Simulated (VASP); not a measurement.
# NaAg2 (Fd-3m) in VASP: single point with r2SCAN

Aim: the single point of NaAg2 with r2SCAN.

Everything below comes from runs of VASP 6.6.1. Logs are shortened: lines on timing, memory, paths and dates and some standing lists are left out, and cuts for length are marked.

**1. The cell of the first run**

Symmetry: Fd-3m, No. 227, cubic system. Conventional cell: a = 7.919 Å, b = 7.919 Å, c = 7.919 Å, α = 90.00°, β = 90.00°, γ = 90.00°. Na (site symmetry -43m) has 12 Ag at 3.28 Å and 4 Na at 3.43 Å within 4.3 Å. Within 3.7 Å of Ag (site symmetry -3m) lie 6 Ag at 2.80 Å and 6 Na at 3.28 Å.

**2. Single point, r2SCAN**

POSCAR reads:

```
NaAg2
1.0
    0.0000000000      3.9593736905      3.9593736905
    3.9593736905      0.0000000000      3.9593736905
    3.9593736905      3.9593736905      0.0000000000
Na Ag
2 4
Direct
    0.2500000000      0.2500000000      0.2500000000
    0.0000000000      0.0000000000      0.0000000000
    0.6250000000      0.1250000000      0.6250000000
    0.6250000000      0.6250000000      0.1250000000
    0.1250000000      0.6250000000      0.6250000000
    0.6250000000      0.6250000000      0.6250000000
```

INCAR.step1 reads:

```
SYSTEM = NaAg2
ALGO = Normal
EDIFF = 1E-5
ENCUT = 550
GGA = PE
GGA_COMPAT = .False.
ISMEAR = 0
LASPH = .True.
LCHARG = .False.
LREAL = .False.
LWAVE = .True.
NBANDS = 38
NELM = 120
PREC = Accurate
SIGMA = 0.1
```

INCAR.step2 reads:

```
SYSTEM = NaAg2
ALGO = Normal
EDIFF = 1E-6
ENCUT = 550
GGA_COMPAT = .False.
ISIF = 2
ISMEAR = 0
ISTART = 1
LASPH = .True.
LCHARG = .False.
LMIXTAU = .True.
LREAL = .False.
LWAVE = .False.
METAGGA = R2SCAN
NBANDS = 38
NELM = 120
PREC = Accurate
SIGMA = 0.1
```

KPOINTS reads:

```
k-points
0
Gamma
  8 8 8
  0 0 0
```

Potentials or basis: VASP PAW PBE potentials, release 64 (Na_pv, Ag).

Run with:

```sh
> cat potpaw_PBE.64/Na_pv/POTCAR potpaw_PBE.64/Ag/POTCAR > POTCAR
> cp INCAR.step1 INCAR
> mpirun -np 1 vasp_std > vasp.out
> cp INCAR.step2 INCAR
> mpirun -np 1 vasp_std > vasp.out
```

OUTCAR:

```text
SYSTEM = NaAg2
   EDIFF = 1E-6
   ENCUT = 550
   ISIF = 2
   ISMEAR = 0
   ISTART = 1
   LASPH = .True.
   LREAL = .False.
   METAGGA = R2SCAN
   NELM = 120
   PREC = Accurate

 ion  position               nearest neighbor table
   1  0.250  0.250  0.250-
   2  0.000  0.000  0.000-
   3  0.625  0.125  0.625-   6 2.80   4 2.80   4 2.80   5 2.80   6 2.80   5 2.80
   4  0.625  0.625  0.125-   6 2.80   3 2.80   5 2.80   6 2.80   3 2.80   5 2.80
   5  0.125  0.625  0.625-   6 2.80   4 2.80   3 2.80   3 2.80   4 2.80   6 2.80
   6  0.625  0.625  0.625-   3 2.80   4 2.80   5 2.80   4 2.80   3 2.80   5 2.80

  LATTYP: Found a face centered cubic cell.
 ALAT       =     7.9187473810

  Lattice vectors:

 A1 = (   0.0000000000,   3.9593736905,   3.9593736905)
 A2 = (   3.9593736905,   0.0000000000,   3.9593736905)
 A3 = (   3.9593736905,   3.9593736905,   0.0000000000)

Analysis of symmetry for initial positions (statically):
=====================================================================
 Subroutine PRICEL returns:
 Original cell was already a primitive cell.

 Routine SETGRP: Setting up the symmetry group for a
 face centered cubic supercell.

 Subroutine GETGRP returns: Found 48 space group operations
 (whereof 24 operations were pure point group operations)
 out of a pool of 48 trial point group operations.

The static configuration has the point symmetry T_d .
 The point group associated with its full space group is O_h .

Analysis of symmetry for dynamics (positions and initial velocities):
=====================================================================
 Subroutine PRICEL returns:
 Original cell was already a primitive cell.

 Routine SETGRP: Setting up the symmetry group for a
 face centered cubic supercell.

 Subroutine GETGRP returns: Found 48 space group operations
 (whereof 24 operations were pure point group operations)
 out of a pool of 48 trial point group operations.

The dynamic configuration has the point symmetry T_d .
 The point group associated with its full space group is O_h .

 Subroutine INISYM returns: Found 48 space group operations
 (whereof 24 operations are pure point group operations),
 and found     1 'primitive' translations

----------------------------------------------------------------------------------------

                                     Primitive cell

  volume of cell :     124.1394

  direct lattice vectors                    reciprocal lattice vectors
     0.000000000  3.959373691  3.959373691    -0.126282599  0.126282599  0.126282599
     3.959373691  0.000000000  3.959373691     0.126282599 -0.126282599  0.126282599
     3.959373691  3.959373691  0.000000000     0.126282599  0.126282599 -0.126282599

  length of vectors
     5.599399972  5.599399972  5.599399972     0.218727878  0.218727878  0.218727878

  position of ions in fractional coordinates (direct lattice)
     0.250000000  0.250000000  0.250000000
     0.000000000  0.000000000  0.000000000
     0.625000000  0.125000000  0.625000000
     0.625000000  0.625000000  0.125000000
     0.125000000  0.625000000  0.625000000
     0.625000000  0.625000000  0.625000000

  ion indices of the primitive-cell ions
   primitive index   ion index
                 1           1
                 2           2
                 3           3
                 4           4
                 5           5
                 6           6

----------------------------------------------------------------------------------------

 KPOINTS: k-points

Automatic generation of k-mesh.
 Grid dimensions read from file:
 generate k-points for:    8    8    8

 Generating k-lattice:

  Cartesian coordinates                     Fractional coordinates (reciprocal lattice)
    -0.015785325  0.015785325  0.015785325     0.125000000  0.000000000  0.000000000
     0.015785325 -0.015785325  0.015785325     0.000000000  0.125000000  0.000000000
     0.015785325  0.015785325 -0.015785325     0.000000000  0.000000000  0.125000000

  Length of vectors
     0.027340985  0.027340985  0.027340985

  Shift w.r.t. Gamma in fractional coordinates (k-lattice)
     0.000000000  0.000000000  0.000000000

 Subroutine IBZKPT returns following result:
 ===========================================

 Found     29 irreducible k-points:

 Following reciprocal coordinates:
            Coordinates               Weight
  0.000000  0.000000  0.000000      1.000000
  0.125000  0.000000  0.000000      8.000000
  0.250000  0.000000  0.000000      8.000000
  0.375000  0.000000  0.000000      8.000000
  0.500000  0.000000  0.000000      4.000000
  0.125000  0.125000  0.000000      6.000000
[... 16 lines left out ...]
  0.500000  0.250000  0.125000     48.000000
 -0.375000  0.250000  0.125000     24.000000
 [... further k-points ...]
   k-points           NKPTS =     29   k-points in BZ     NKDIM =     29   number of bands    NBANDS=     38
   number of dos      NEDOS =    301   number of ions     NIONS =      6
   total plane-waves  NPLWV = 110592
   dimension x,y,z NGX =    48 NGY =   48 NGZ =   48
   dimension x,y,z NGXF=    96 NGYF=   96 NGZF=   96
   ions per type =               2   4
   NGX,Y,Z   is equivalent  to a cutoff of  14.25, 14.25, 14.25 a.u.
   NGXF,Y,Z  is equivalent  to a cutoff of  28.50, 28.50, 28.50 a.u.
 SYSTEM =  NaAg2
   PREC   = accura    normal or accurate (medium, high low for compatibility)
   ISTART =      1    job   : 0-new  1-cont  2-samecut
   ICHARG =      0    charge: 1-file 2-atom 10-const
   ISPIN  =      1    spin polarized calculation?
   LNONCOLLINEAR =      F non collinear calculations
   LSORBIT =      F    spin-orbit coupling
   LASPH  =      T    aspherical Exc in radial PAW
   ENCUT  =  550.0 eV  40.42 Ry    6.36 a.u.  10.71 10.71 10.71*2*pi/ulx,y,z
   NELM   =    120;   NELMIN=  2; NELMDL=  0     # of ELM steps
   EDIFF  = 0.1E-05   stopping-criterion for ELM
   LREAL  =      F    real-space projection
[... 7 lines left out ...]
   TEBEG  =    0.0;   TEEND  =   0.0 temperature during run
   PSTRESS=    0.0 pullay stress
   NELECT =      58.0000    total number of electrons
   NUPDOWN=      -1.0000    fix difference up-down
   EMIN   =  10.00;   EMAX   =-10.00  energy-range for DOS
   EFERMI =   0.00;   METHOD = LEGACY
   ISMEAR =     0;   SIGMA  =   0.10  broadening in eV -4-tet -1-fermi 0-gaus
   EFERMI_NEDOS =   21; number of points for ismear=-14 and -15
   IALGO  =     38    algorithm
   IMIX   =      4    mixing-type and parameters
     AMIX     =   0.40;   BMIX     =  1.00
     AMIX_MAG =   1.60;   BMIX_MAG =  1.00
  volume/ion in A,a.u.               =      20.69       139.62
  Fermi-wavevector in a.u.,A,eV,Ry     =   1.270324  2.400563 21.956018  1.613722
  Thomas-Fermi vector in A             =   2.403317
   LORBIT       =      0    0 simple, 1 ext, 2 COOP (PROOUT), +10 PAW based schemes
   METAGGA = R2SCAN    functional components
   LHFCALC =     F    Hartree Fock is set to
   AEXX    =    0.0000 exact exchange contribution
   IVDW    =     0    specifies the selected vdW correction
   LEPSILON=     F    determine dielectric tensor
   LRPA    =     F    only Hartree local field effects (RPA)
 non-spin polarized calculation
 Gauss-broadening in eV      SIGMA  =   0.10
  energy-cutoff  :      550.00
  volume of cell :      124.14
 maximum number of plane-waves:      3695
 NGX is ok and might be reduce to    48
   NGX = 21   NGY = 21   NGZ = 21

 number of electron      58.0000005 magnetization

 Free energy of the ion-electron system (eV)
  ---------------------------------------------------
  ext. energy  EPLUGINS =         0.00000000
  ---------------------------------------------------
  free energy    TOTEN  =       -93.03245350 eV

  energy without entropy =      -93.02780769  energy(sigma->0) =      -93.03013059

 E-fermi :   4.9983     XC(G=0): -10.6440

 val. band max:        4.9589903508   @ k =   0.1250   0.0000   0.0000
 cond. band min:       5.0611182152   @ k =   0.1250   0.1250   0.0000
 fundamental gap:      0.1021278644
 Fermi energy:         4.9983492413

 k-point     1 :       0.0000    0.0000    0.0000
  band No.  band energies     occupation
      1     -20.4474      2.00000
      2     -20.4474      2.00000
      3     -20.4474      2.00000
      4     -20.4253      2.00000
      5     -20.4253      2.00000
      6     -20.4253      2.00000
[... 30 lines left out ...]
     37      10.6291      0.00000
     38      12.1118      0.00000

 k-point     2 :       0.1250    0.0000    0.0000
  band No.  band energies     occupation
      1     -20.4478      2.00000
      2     -20.4478      2.00000
      3     -20.4473      2.00000
      4     -20.4255      2.00000
      5     -20.4250      2.00000
      6     -20.4250      2.00000
[... 30 lines left out ...]
     37      11.0678      0.00000
     38      11.6628      0.00000

 k-point     3 :       0.2500    0.0000    0.0000
  band No.  band energies     occupation
      1     -20.4486      2.00000
      2     -20.4486      2.00000
      3     -20.4472      2.00000
      4     -20.4259      2.00000
      5     -20.4241      2.00000
      6     -20.4241      2.00000
[... 30 lines left out ...]
     37      11.5408      0.00000
     38      12.6649      0.00000

 k-point     4 :       0.3750    0.0000    0.0000
  band No.  band energies     occupation
      1     -20.4494      2.00000
      2     -20.4494      2.00000
      3     -20.4473      2.00000
      4     -20.4261      2.00000
      5     -20.4234      2.00000
      6     -20.4234      2.00000
[... 30 lines left out ...]
     37      12.3235      0.00000
     38      13.9855      0.00000
[... 703 lines left out ...]
      4     -20.4286      2.00000
      5     -20.4231      2.00000
      6     -20.4223      2.00000
[... 30 lines left out ...]
     37      12.4683      0.00000
     38      12.9400      0.00000

 k-point    23 :       0.5000    0.2500    0.1250
  band No.  band energies     occupation
      1     -20.4518      2.00000
      2     -20.4503      2.00000
      3     -20.4432      2.00000
      4     -20.4299      2.00000
      5     -20.4224      2.00000
      6     -20.4213      2.00000
[... 30 lines left out ...]
     37      12.1604      0.00000
     38      13.5310      0.00000

 k-point    24 :      -0.3750    0.2500    0.1250
  band No.  band energies     occupation
      1     -20.4523      2.00000
      2     -20.4507      2.00000
      3     -20.4427      2.00000
      4     -20.4304      2.00000
      5     -20.4221      2.00000
      6     -20.4209      2.00000
[... 30 lines left out ...]
     37      12.5047      0.00000
     38      13.5056      0.00000

 [... further k-points ...]

------------------------ aborting loop because EDIFF is reached ----------------------------------------

  FORCE on cell =-STRESS in cart. coord.  units (eV):
  Direction    XX          YY          ZZ          XY          YZ          ZX
  --------------------------------------------------------------------------------------
  -------------------------------------------------------------------------------------
  Total       -0.0423832     -0.0423832     -0.0423832     -0.0000000      0.0000000     -0.0000000
  in kB       -0.5470099     -0.5470099     -0.5470099     -0.0000000      0.0000000     -0.0000000
  external PRESSURE =      -0.5470099 kB  Pullay stress =       0.0000000 kB

 VOLUME and BASIS-vectors are now :
 -----------------------------------------------------------------------------
  energy-cutoff  :      550.00
  volume of cell :      124.14
      direct lattice vectors                 reciprocal lattice vectors
     0.000000000  3.959373691  3.959373691    -0.126282599  0.126282599  0.126282599
     3.959373691  0.000000000  3.959373691     0.126282599 -0.126282599  0.126282599
     3.959373691  3.959373691  0.000000000     0.126282599  0.126282599 -0.126282599

 POSITION                                       TOTAL-FORCE (eV/Angst)
 -----------------------------------------------------------------------------------
      1.97969      1.97969      1.97969         0.000000      0.000000      0.000000
      0.00000      0.00000      0.00000        -0.000000     -0.000000     -0.000000
      2.96953      4.94922      2.96953        -0.000000      0.000000     -0.000000
      2.96953      2.96953      4.94922        -0.000000      0.000000     -0.000000
      4.94922      2.96953      2.96953        -0.000000      0.000000      0.000000
      4.94922      4.94922      4.94922        -0.000000      0.000000     -0.000000
 -----------------------------------------------------------------------------------
    total drift:                                0.000000      0.000000     -0.000000

  FREE ENERGIE OF THE ION-ELECTRON SYSTEM (eV)
  ---------------------------------------------------
  free  energy   TOTEN  =       -93.0324535007 eV

  energy  without entropy=      -93.0278076858  energy(sigma->0) =      -93.03013059
```

Wall time 12 min (1 thread of Intel Xeon Platinum 8259CL at 2.50GHz (Skylake/Cascade Lake), shared host); peak memory 0.42 GiB.

Results:

* Free energy: -93.0325 eV
* Pressure: -0.1 GPa
* Band gap on the k mesh: zero (bands 29 and 30 overlap by 2.49 eV)

Caveat: the PAW data sets were made with another functional, which shifts forces and pressure a little.

The gap in the log of VASP goes by the Fermi energy; the results here count the filled bands.